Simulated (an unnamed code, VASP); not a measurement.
# Cross-check of BeS between VASP and the unnamed code

Wanted: the spread between two codes on one cell, functional and k mesh. The cell is taken from a series of runs on this material, whose earlier steps may have relaxed, scaled, displaced or heated it; both programs get it as it stands.

Program: the unnamed code. Level of theory: plane waves, with VASP 6.6.1 beside it; PBEsol. Results are calculated unless marked as measured.

## Step 1: The starting structure

It takes space group F-43m (No. 216, cubic). Conventional cell: a = 4.870 Å, b = 4.870 Å, c = 4.870 Å, α = 90.00°, β = 90.00°, γ = 90.00°. Nearest to Be lie 4 S at 2.11 Å. Nearest to S lie 4 Be at 2.11 Å. Farther neighbours and most contacts between anions are not listed.

As a file:

```xyz
2
Lattice="0.0000 2.4352 2.4352 2.4352 0.0000 2.4352 2.4352 2.4352 0.0000" Properties=species:S:1:pos:R:3 pbc="T T T"
Be    0.0000    0.0000    0.0000
S     3.6527    3.6527    3.6527
```

## Step 2: VASP: single point, PBEsol

With cell and atoms fixed, the geometry can't cause a difference; cores, projectors, grids and the points listed under the comparison can.

Lines of VASP's logs that name or quote its potential files are left out.

The input, INCAR:

```
ALGO = Normal
EDIFF = 1E-6
ENCUT = 520
GGA = PS
ISIF = 2
ISMEAR = 0
LASPH = True
LCHARG = False
LREAL = False
LWAVE = False
NBANDS = 11
NELM = 100
PREC = Accurate
SIGMA = 0.1
```

The input, POSCAR:

```
BeS
1.0
    0.0000000000      2.4351516489      2.4351516489
    2.4351516489      0.0000000000      2.4351516489
    2.4351516489      2.4351516489      0.0000000000
Be S
1 1
Direct
    0.0000000000      0.0000000000      0.0000000000
    0.7500000000      0.7500000000      0.7500000000
```

The input, KPOINTS:

```
k-points
0
Gamma
  6 6 6
```

PAW data sets: Be and S (PBE family, release 64).

Started as:

```bash
mpirun -np 1 vasp_std > vasp.out
```

Numbers of over 12 decimals in the logs are rounded to 6 here.

Log:

```text
[banner, memory and clock lines left out]
POSCAR found type information on POSCAR BeS
 POSCAR found :  2 types and       2 ions
|                                                                             |
|                                                                             |
|     You enforced a specific xc type in the INCAR file but a different       |
|     [... a line on the potential file left out ...]
|     I HOPE YOU KNOW WHAT YOU ARE DOING!                                     |
|                                                                             |

 LDA part: xc-table for (Slater+PW92), standard interpolation
 POSCAR, INCAR and KPOINTS ok, starting setup
 FFT: planning ... GRIDC
 FFT: planning ... GRID_SOFT
 FFT: planning ... GRID
 WAVECAR not read
 entering main loop
N       E                     dE             d eps       ncg     rms          rms(c)
DAV:   1     0.188659940909E+02    0.18866E+02   -0.37979E+03   352   0.622E+02
DAV:   2    -0.946105725982E+01   -0.28327E+02   -0.27017E+02   457   0.112E+02
DAV:   3    -0.107312747139E+02   -0.12702E+01   -0.12680E+01   463   0.239E+01
DAV:   4    -0.107387330246E+02   -0.74583E-02   -0.74565E-02   441   0.216E+00
DAV:   5    -0.107387874516E+02   -0.54427E-04   -0.54426E-04   465   0.173E-01    0.524E+00
DAV:   6    -0.106041330940E+02    0.13465E+00   -0.11204E-01   402   0.153E+00    0.347E+00
DAV:   7    -0.105582718745E+02    0.45861E-01   -0.10507E-01   414   0.160E+00    0.813E-01
DAV:   8    -0.105585193857E+02   -0.24751E-03   -0.55722E-03   464   0.392E-01    0.132E-01
DAV:   9    -0.105585653394E+02   -0.45954E-04   -0.32721E-04   426   0.117E-01    0.369E-02
DAV:  10    -0.105585765448E+02   -0.11205E-04   -0.33602E-05   475   0.294E-02    0.948E-03
DAV:  11    -0.105585793576E+02   -0.28128E-05   -0.73627E-06   420   0.147E-02    0.582E-03
DAV:  12    -0.105585795032E+02   -0.14558E-06   -0.18078E-07   252   0.312E-03
   1 F= -.10558580E+02 E0= -.10558580E+02  d E =-.112758E-14
```

Parts of OUTCAR (step 2):

```text
 ion  position               nearest neighbor table
   1  0.000  0.000  0.000-   2 2.11   2 2.11   2 2.11   2 2.11
   2  0.750  0.750  0.750-   1 2.11   1 2.11   1 2.11   1 2.11

----------------------------------------------------------------------------------------

  volume of cell :      28.8807

  direct lattice vectors                    reciprocal lattice vectors
     0.000000000  2.435151649  2.435151649    -0.205326022  0.205326022  0.205326022
     2.435151649  0.000000000  2.435151649     0.205326022 -0.205326022  0.205326022
     2.435151649  2.435151649  0.000000000     0.205326022  0.205326022 -0.205326022

 Following reciprocal coordinates:
            Coordinates               Weight
  0.000000  0.000000  0.000000      1.000000
  0.166667  0.000000  0.000000      8.000000
  0.333333  0.000000  0.000000      8.000000
  0.500000  0.000000  0.000000      4.000000
  0.166667  0.166667  0.000000      6.000000
  0.333333  0.166667  0.000000     24.000000
  0.500000  0.166667  0.000000     24.000000
 -0.333333  0.166667  0.000000     24.000000
 -0.166667  0.166667  0.000000     12.000000
  0.333333  0.333333  0.000000      6.000000
  0.500000  0.333333  0.000000     24.000000
 -0.333333  0.333333  0.000000     12.000000
  0.500000  0.500000  0.000000      3.000000
  0.500000  0.333333  0.166667     24.000000
 -0.333333  0.333333  0.166667     24.000000
 -0.333333  0.500000  0.166667     12.000000
   k-points           NKPTS =     16   k-points in BZ     NKDIM =     16   number of bands    NBANDS=     11
   number of dos      NEDOS =    301   number of ions     NIONS =      2
   total plane-waves  NPLWV =  21952
   dimension x,y,z NGX =    28 NGY =   28 NGZ =   28
   dimension x,y,z NGXF=    56 NGYF=   56 NGZF=   56
   ions per type =               1   1
   NGX,Y,Z   is equivalent  to a cutoff of  13.52, 13.52, 13.52 a.u.
   NGXF,Y,Z  is equivalent  to a cutoff of  27.03, 27.03, 27.03 a.u.
 SYSTEM =  unknown system
   PREC   = accura    normal or accurate (medium, high low for compatibility)
[...]
ext. energy  EPLUGINS =         0.00000000
  ---------------------------------------------------
  free energy    TOTEN  =       -10.55857950 eV

  energy without entropy =      -10.55857950  energy(sigma->0) =      -10.55857950

 E-fermi :   4.5394

 val. band max:        4.0172272775   @ k =   0.0000   0.0000   0.0000
 cond. band min:       6.9715380171   @ k =   0.5000   0.5000   0.0000
 fundamental gap:      2.9543107396
 Fermi energy:         4.5394061279

 k-point     1 :       0.0000    0.0000    0.0000
  band No.  band energies     occupation
      1      -9.6164      2.00000
      2       4.0172      2.00000
      3       4.0172      2.00000
      4       4.0172      2.00000
      5       9.6187      0.00000
      6       9.6313      0.00000
      7       9.6313      0.00000
      8       9.6313      0.00000
      9      16.7852      0.00000
     10      16.7852      0.00000
     11      18.5948      0.00000

 k-point     2 :       0.1667    0.0000    0.0000
  band No.  band energies     occupation
      1      -9.3078      2.00000
      2       2.1181      2.00000
      3       3.6931      2.00000
      4       3.6931      2.00000
      5       9.4644      0.00000
      6      10.1912      0.00000
      7      10.1912      0.00000
      8      11.6869      0.00000
      9      15.8255      0.00000
     10      15.8255      0.00000
     11      18.2827      0.00000

 k-point     3 :       0.3333    0.0000    0.0000
  band No.  band energies     occupation
      1      -8.5375      2.00000
      2      -0.5451      2.00000
      3       3.1937      2.00000
      4       3.1937      2.00000
      5       9.3895      0.00000
      6      10.6039      0.00000
      7      10.6039      0.00000
      8      14.1706      0.00000
      9      16.5545      0.00000
     10      16.5545      0.00000
     11      17.9835      0.00000

------------------------ aborting loop because EDIFF is reached ----------------------------------------

  FORCE on cell =-STRESS in cart. coord.  units (eV):
  Direction    XX          YY          ZZ          XY          YZ          ZX
  --------------------------------------------------------------------------------------
  augment   -17.36294   -17.36294   -17.36294    -0.00000    -0.00000    -0.00000
  -------------------------------------------------------------------------------------
  Total       -0.3018462     -0.3018462     -0.3018462      0.0000000      0.0000000     -0.0000000
  in kB      -16.7451202    -16.7451202    -16.7451202      0.0000000      0.0000000     -0.0000000
  external PRESSURE =     -16.7451202 kB  Pullay stress =       0.0000000 kB

 VOLUME and BASIS-vectors are now :
 -----------------------------------------------------------------------------
  energy-cutoff  :      520.00
  volume of cell :       28.88
      direct lattice vectors                 reciprocal lattice vectors
     0.000000000  2.435151649  2.435151649    -0.205326022  0.205326022  0.205326022
     2.435151649  0.000000000  2.435151649     0.205326022 -0.205326022  0.205326022
     2.435151649  2.435151649  0.000000000     0.205326022  0.205326022 -0.205326022

 POSITION                                       TOTAL-FORCE (eV/Angst)
 -----------------------------------------------------------------------------------
      0.00000      0.00000      0.00000         0.000000      0.000000      0.000000
      3.65273      3.65273      3.65273        -0.000000     -0.000000     -0.000000
 -----------------------------------------------------------------------------------
    total drift:                               -0.000000     -0.000000     -0.000000

  FREE ENERGIE OF THE ION-ELECTRON SYSTEM (eV)
  ---------------------------------------------------
  free  energy   TOTEN  =       -10.5585795032 eV

  energy  without entropy=      -10.5585795032  energy(sigma->0) =      -10.55857950

[... 13 further parts left out ...]
```

The run ends at a pressure of -1.67 GPa.

## Step 3: unnamed code: single point, PBEsol

The unnamed code runs on its default PAW (the set named soft_2) files.

The same cell, functional, mesh and smearing now go to the unnamed code, which takes its cutoff from its data sets.

The input, input.yaml:

```yaml
crystal:
  lattice:
    - [0.0, 2.4351516489, 2.4351516489]
    - [2.4351516489, 0.0, 2.4351516489]
    - [2.4351516489, 2.4351516489, 0.0]
  atoms:
    - { symbol: Be, position: [0.0, 0.0, 0.0] }
    - { symbol: S, position: [0.75, 0.75, 0.75] }
kpoints:
  mp_grid: { grid: [6, 6, 6] }
hamiltonian:
  xc: pbesol
scf:
  occupations: { method: gaussian, width: 0.1 }
output:
  forces: true
  stress: true
  eigenvalues: true
```

Started as:

```bash
dft run input.yaml --threads 8 --pin off --max-ram 16384MiB --backend cpu --events-out ev --progress --plain --runs-dir out
```

Log:

```text
Engine: dft, x86_64-unknown-linux-gnu
Pseudopotentials: kind: paw
Pseudopotential: Be, paw, valence charge 2, recommended cutoff 420 eV (normal), Be.paw
Pseudopotential: S, paw, valence charge 6, recommended cutoff 420 eV (normal), S.paw
Functional definition: PBEsol
  exchange = pbesol_x
  correlation = pbesol_c
Crystal: 2 atoms, lattice volume = 28.881 Å³
Basis set: ecut = 420 eV, 537 PW (Γ), exchange–correlation on 48×48×48 points (8 copies of the dense FFT grid, shifted against one another)
Bands: 8, of which v1, the nominal top of the filled ones, is band 4 counted from 1 (3 counted from 0)
Symmetry: 24 space group operations
Space group: F-43m (ITA 216), of the structure as read, at distance tolerance 3.1e-5 Å
k-points: 16 of 216 (time reversal used)
Non-local potential: Be, projectors of the file, l = 0: 2, l = 1: 2, l = 2: 1
Non-local potential: S, projectors of the file, l = 0: 2, l = 1: 2, l = 2: 2
PAW form: soft (Blöchl's): semilocal exchange-correlation on the pseudo side does not see the compensation charge
PAW frozen core: Be, regenerated for the run's functional, and the local potential with it (the file was generated under x = pbe(κ = 0.804, μ = 0.219515), c = pbe(β = 0.066725))
PAW frozen core: S, regenerated for the run's functional, and the local potential with it (the file was generated under x = pbe(κ = 0.804, μ = 0.219515), c = pbe(β = 0.066725))
PAW one-centre angular grid: Be, 110 points (default); XC on 64 Gauss nodes
PAW one-centre angular grid: S, 110 points (default); XC on 64 Gauss nodes
Initial density: superposition of atomic densities (neutral atoms: chi_scale 0, normalization atom), corrected by the library's trained network
Initial wavefunctions: pseudopotential atomic-orbital guess
Functional: x = pbesol(κ = 0.804, μ = 0.123457), c = pbesol(β = 0.046)
SCF iter   1: F=—  HF=-977.438932 eV  |F-HF|=—  |Δ(HF+E_count)|=         —  Δρ=3.34e-3  dr2=4.47e-3  ethr=1.77e-3  ⟨swp⟩=5.2  Hψ=1044  notcnv=0
preconditioner: auto → none  [insulator: Δε(μ)=2.911 eV  Ē_g=12.624 eV  σ=0.100 eV  W_gap=1.00  n_scr=0 (ndim 8)  ℏωp=19.5 eV  f_vac=0.000  D(μ)=0.00/eV (n_scr^D=0)  ε∞_Penn≈3.4]
SCF iter   2: F=—  HF=-977.437606 eV  |F-HF|=—  |Δ(HF+E_count)|=   1.33e-3  Δρ=1.11e-3  dr2=3.84e-4  ethr=5.59e-5  ⟨swp⟩=1.9  Hψ=303  notcnv=0
SCF iter   3: F=—  HF=-977.437673 eV  |F-HF|=—  |Δ(HF+E_count)|=   6.63e-5  Δρ=2.72e-4  dr2=1.52e-5  ethr=4.80e-6  ⟨swp⟩=2.0  Hψ=183  notcnv=0
SCF iter   4: F=—  HF=-977.437701 eV  |F-HF|=—  |Δ(HF+E_count)|=   2.87e-5  Δρ=3.57e-5  dr2=1.91e-7  ethr=1.90e-7  ⟨swp⟩=1.9  Hψ=174  notcnv=0
iter 5 did not close the SCF: its close was put off for the readings that it lacked (scf_convergence_deferred on its scf_iter line)
SCF iter   5: F=-977.437702 eV  HF=-977.437702 eV  |F-HF|=9.60e-9  |Δ(HF+E_count)|=   1.71e-7  Δρ=6.13e-6  dr2=1.45e-8  ethr=2.39e-9  ⟨swp⟩=2.7  Hψ=200  notcnv=0
SCF iter   6: F=-977.437702 eV  HF=-977.437702 eV  |F-HF|=2.39e-12  |Δ(HF+E_count)|=   4.85e-9  Δρ=6.00e-7  dr2=9.25e-11  ethr=1.81e-10  ⟨swp⟩=1.9  Hψ=432  notcnv=0
SCF 1 converged in 6 iterations: F = -977.437702 eV  dr2 = 9.25e-11
  greatest PAW one-centre occupation: 0.845 electrons in one spin orbital (limit 2), on the S atom at site 1 (counted from 0), in its partial waves of l = 0
SCF converged after 6 iterations
Free energy (F): -977.437702 eV
Harris-Foulkes:  -977.437702 eV  (|F-HF|=2.39e-12)
Internal energy: -977.437702 eV  (E = F + TS)
E sigma→0 (E₀):  -977.437702 eV
Fermi energy:    6.635717 eV
--- Per-component energies (eV) ---
  E_band       = 0.195068
  E_kinetic    = 127.566578
  E_local      = -116.564859  (includes V_loc(G=0)·N_el)
  E_nonlocal   = 32.838896
  E_hartree    = 35.593812
  E_xc         = -115.932619
  E_vxc        = -108.479575  (∫ρ·V_xc dr)
  E_paw        = -641.444660  (= ΣΔE_a)
  E_vpaw       = -6.353652  (= ΣTr[D̂ρ^β])
  E_aug_tail   = 0.000001  (compensation charges beyond the density's cutoff)
  E_ewald      = -299.566332
  E_core_change = 0.071481  (= ΣΔE_core)
  E_smearing   = -0.000000  (= −TS)
  E_closure    = -0.000000  (closes the sum)
  Σ components = -977.437702   (vs F -977.437702, Δ=0.00e0)
--- Forces (eV/Å), atoms counted from 1 ---
  atom   1  Be    -0.00000000     0.00000000    -0.00000000
  atom   2  S     -0.00000000     0.00000000     0.00000000
  max |Σ_I F_I| component: 3.54e-16 eV/Å
--- Stress (GPa, compression-positive) ---
       -1.827326      -0.000000      -0.000000
        0.000000      -1.827326       0.000000
       -0.000000       0.000000      -1.827326
  P = ⅓ Tr σ = -1.8273 GPa (-18.273 kbar)
--- Band table (eV; the first three rows and the last of 16) ---
  k-point 0: bands = ["-8.4690", "5.1601", "5.1601", "5.1601", "10.7474", "10.7474", "10.7474", "10.7609"]
  k-point 1: bands = ["-8.1607", "3.2633", "4.8366", "4.8366", "10.5892", "11.3047", "11.3047", "12.8144"]
  k-point 2: bands = ["-7.3914", "0.6023", "4.3379", "4.3379", "10.5117", "11.7139", "11.7139", "15.3042"]
  k-point 15: bands = ["-6.2933", "0.5782", "1.7525", "1.9715", "10.1475", "11.6908", "15.0031", "15.4650"]
```

Run time: 1.6 s. Hardware: 8 threads of Intel Xeon Platinum 8375C at 2.90GHz (Ice Lake), shared host; peak memory 0.34 GiB.

The run ends at a pressure of -1.83 GPa.

## Step 4: Comparison

Known differences besides the potentials themselves: the cutoff is 420 eV in the unnamed code and 520 eV in VASP; the unnamed code makes its cores anew for this functional, VASP keeps those of its PBE data sets. Total energies have different zeros and are not compared.

Compared:

| quantity | unnamed code | VASP | difference |
| --- | --- | --- | --- |
| pressure (GPa) | -1.83 | -1.67 | -0.15 |
| gap on the k mesh (eV) | 2.951 | 2.954 | -0.003 |

A gap on the mesh is an upper bound, since the band edges may lie between its points.

## Step 5: Summary of results

| Quantity | Value |
| --- | --- |
| difference in gap on the k mesh (single point, PBEsol) | -0.0031 eV |

The difference in gap on the k mesh is -0.0031 eV (single point, PBEsol), within the 0.08 eV picked in this series as the mark of a large difference. Such differences can come from data sets, numerical settings and the points named under the comparisons, not from the functional's error against experiment.

[Lines on the potential files, build, host, timing and source positions are cut from VASP's logs without a mark.]

[Logs are printed without paths, hosts, clocks, repeated set-up lines and the standing remarks that a program may print on its own settings, such as how far it seeks lower states.]

[Hosts, paths, dates, database ids (printed as entryN), source tags and the programs' standing remarks are cut or masked in the printed files.]

[VASP runs that did not converge can be left out without a line of their own.]
